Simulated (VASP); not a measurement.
**Al4Ag3: relaxation of the atoms with PBE+D3(BJ)**

The system is Al4Ag3, a slab with vacuum.

```xyz
7
Lattice="2.9264 0.0000 0.0000 -1.4632 2.5343 0.0000 0.0000 0.0000 28.2828" Properties=species:S:1:pos:R:3 pbc="T T T"
Al    0.0000    0.0000    7.5000
Al    0.0000    0.0000   11.9276
Al    0.0000    0.0000   16.3552
Al    0.0000    0.0000   20.7828
Ag    1.4632    0.8448    9.7138
Ag    1.4632    0.8448   14.1414
Ag    1.4632    0.8448   18.5690
```

The cell isn't the ideal one: the (0 0 1) slab of AlAg, cut from the database cell, not relaxed.

```json
{
 "Program": "VASP 6.6.1",
 "Task": "relaxation of the atoms",
 "Functional": "PBE",
 "Dispersion": "D3(BJ)",
 "Potentials or basis": "VASP PAW PBE potentials, release 64 (Al, Ag)",
 "Cutoff": "520 eV",
 "k mesh": "10 × 10 × 1",
 "Occupations": "gaussian, width 0.05 eV",
 "Spin": "no spin polarisation",
 "Dipole correction": "yes",
 "Atoms held fixed (from 0)": "[0, 4, 1]",
 "Further INCAR settings": "ALGO = Fast; EDIFF = 1e-06; IBRION = 2; EDIFFG = -0.005; NSW = 60"
}
```

* Energy gained by relaxing: 3.9 meV/atom
* Ionic steps: 22
* Band gap on the k mesh: none (metal or under the smearing width)
* Dispersion energy per atom: -0.386 eV

The path:
```
step  energy change (eV)  largest force (eV/Å)  pressure (GPa)
   1              0.0000                0.3958           -1.44
   2             -0.0123                0.3961           -1.52
   3             -0.0248                0.3980           -1.67
   4             -0.0249                0.3973           -1.66
   5             -0.0263                0.3981           -1.67
   6             -0.0267                0.3985           -1.69
   7             -0.0271                0.3998           -1.69
   8             -0.0272                0.4015           -1.70
   9             -0.0273                0.4008           -1.68
  10             -0.0273                0.4020           -1.68
  11             -0.0275                0.4029           -1.65
  12             -0.0275                0.4046           -1.59
  13             -0.0275                0.4032           -1.58
  14             -0.0275                0.4047           -1.58
  15             -0.0275                0.4045           -1.57
  16             -0.0276                0.4050           -1.57
  17             -0.0276                0.4053           -1.55
  18             -0.0276                0.4066           -1.55
  19             -0.0276                0.4050           -1.55
  20             -0.0276                0.4058           -1.55
  21             -0.0276                0.4057           -1.55
  22             -0.0276                0.4052           -1.55
```

Final structure:
```
Al Ag
1.0
     2.92639    0.00000    0.00000
    -1.46319    2.53433    0.00000
     0.00000    0.00000   28.28281
Al Ag
4 3
Direct
  0.00000 0.00000 0.26518
  0.00000 0.00000 0.42173
  0.00000 0.00000 0.57604
  0.00000 0.00000 0.73624
  0.66667 0.33333 0.34345
  0.66667 0.33333 0.49892
  0.66667 0.33333 0.65309
```

Levels at points of the mesh, in eV from the Fermi level:
```tsv
k point	band 21	band 22	band 23	band 24	band 25	band 26
(0.00, 0.00, 0.00)	-4.40	-2.89	-2.23	1.44	2.65	3.55
(0.50, 0.00, 0.00)	-2.05	-1.78	-1.06	-0.21	1.30	1.61
```

Wall time 14 min on 1 thread of Intel(R) Xeon(R) Platinum 8488C (Sapphire Rapids), on a shared host, peak memory 0.41 GiB.
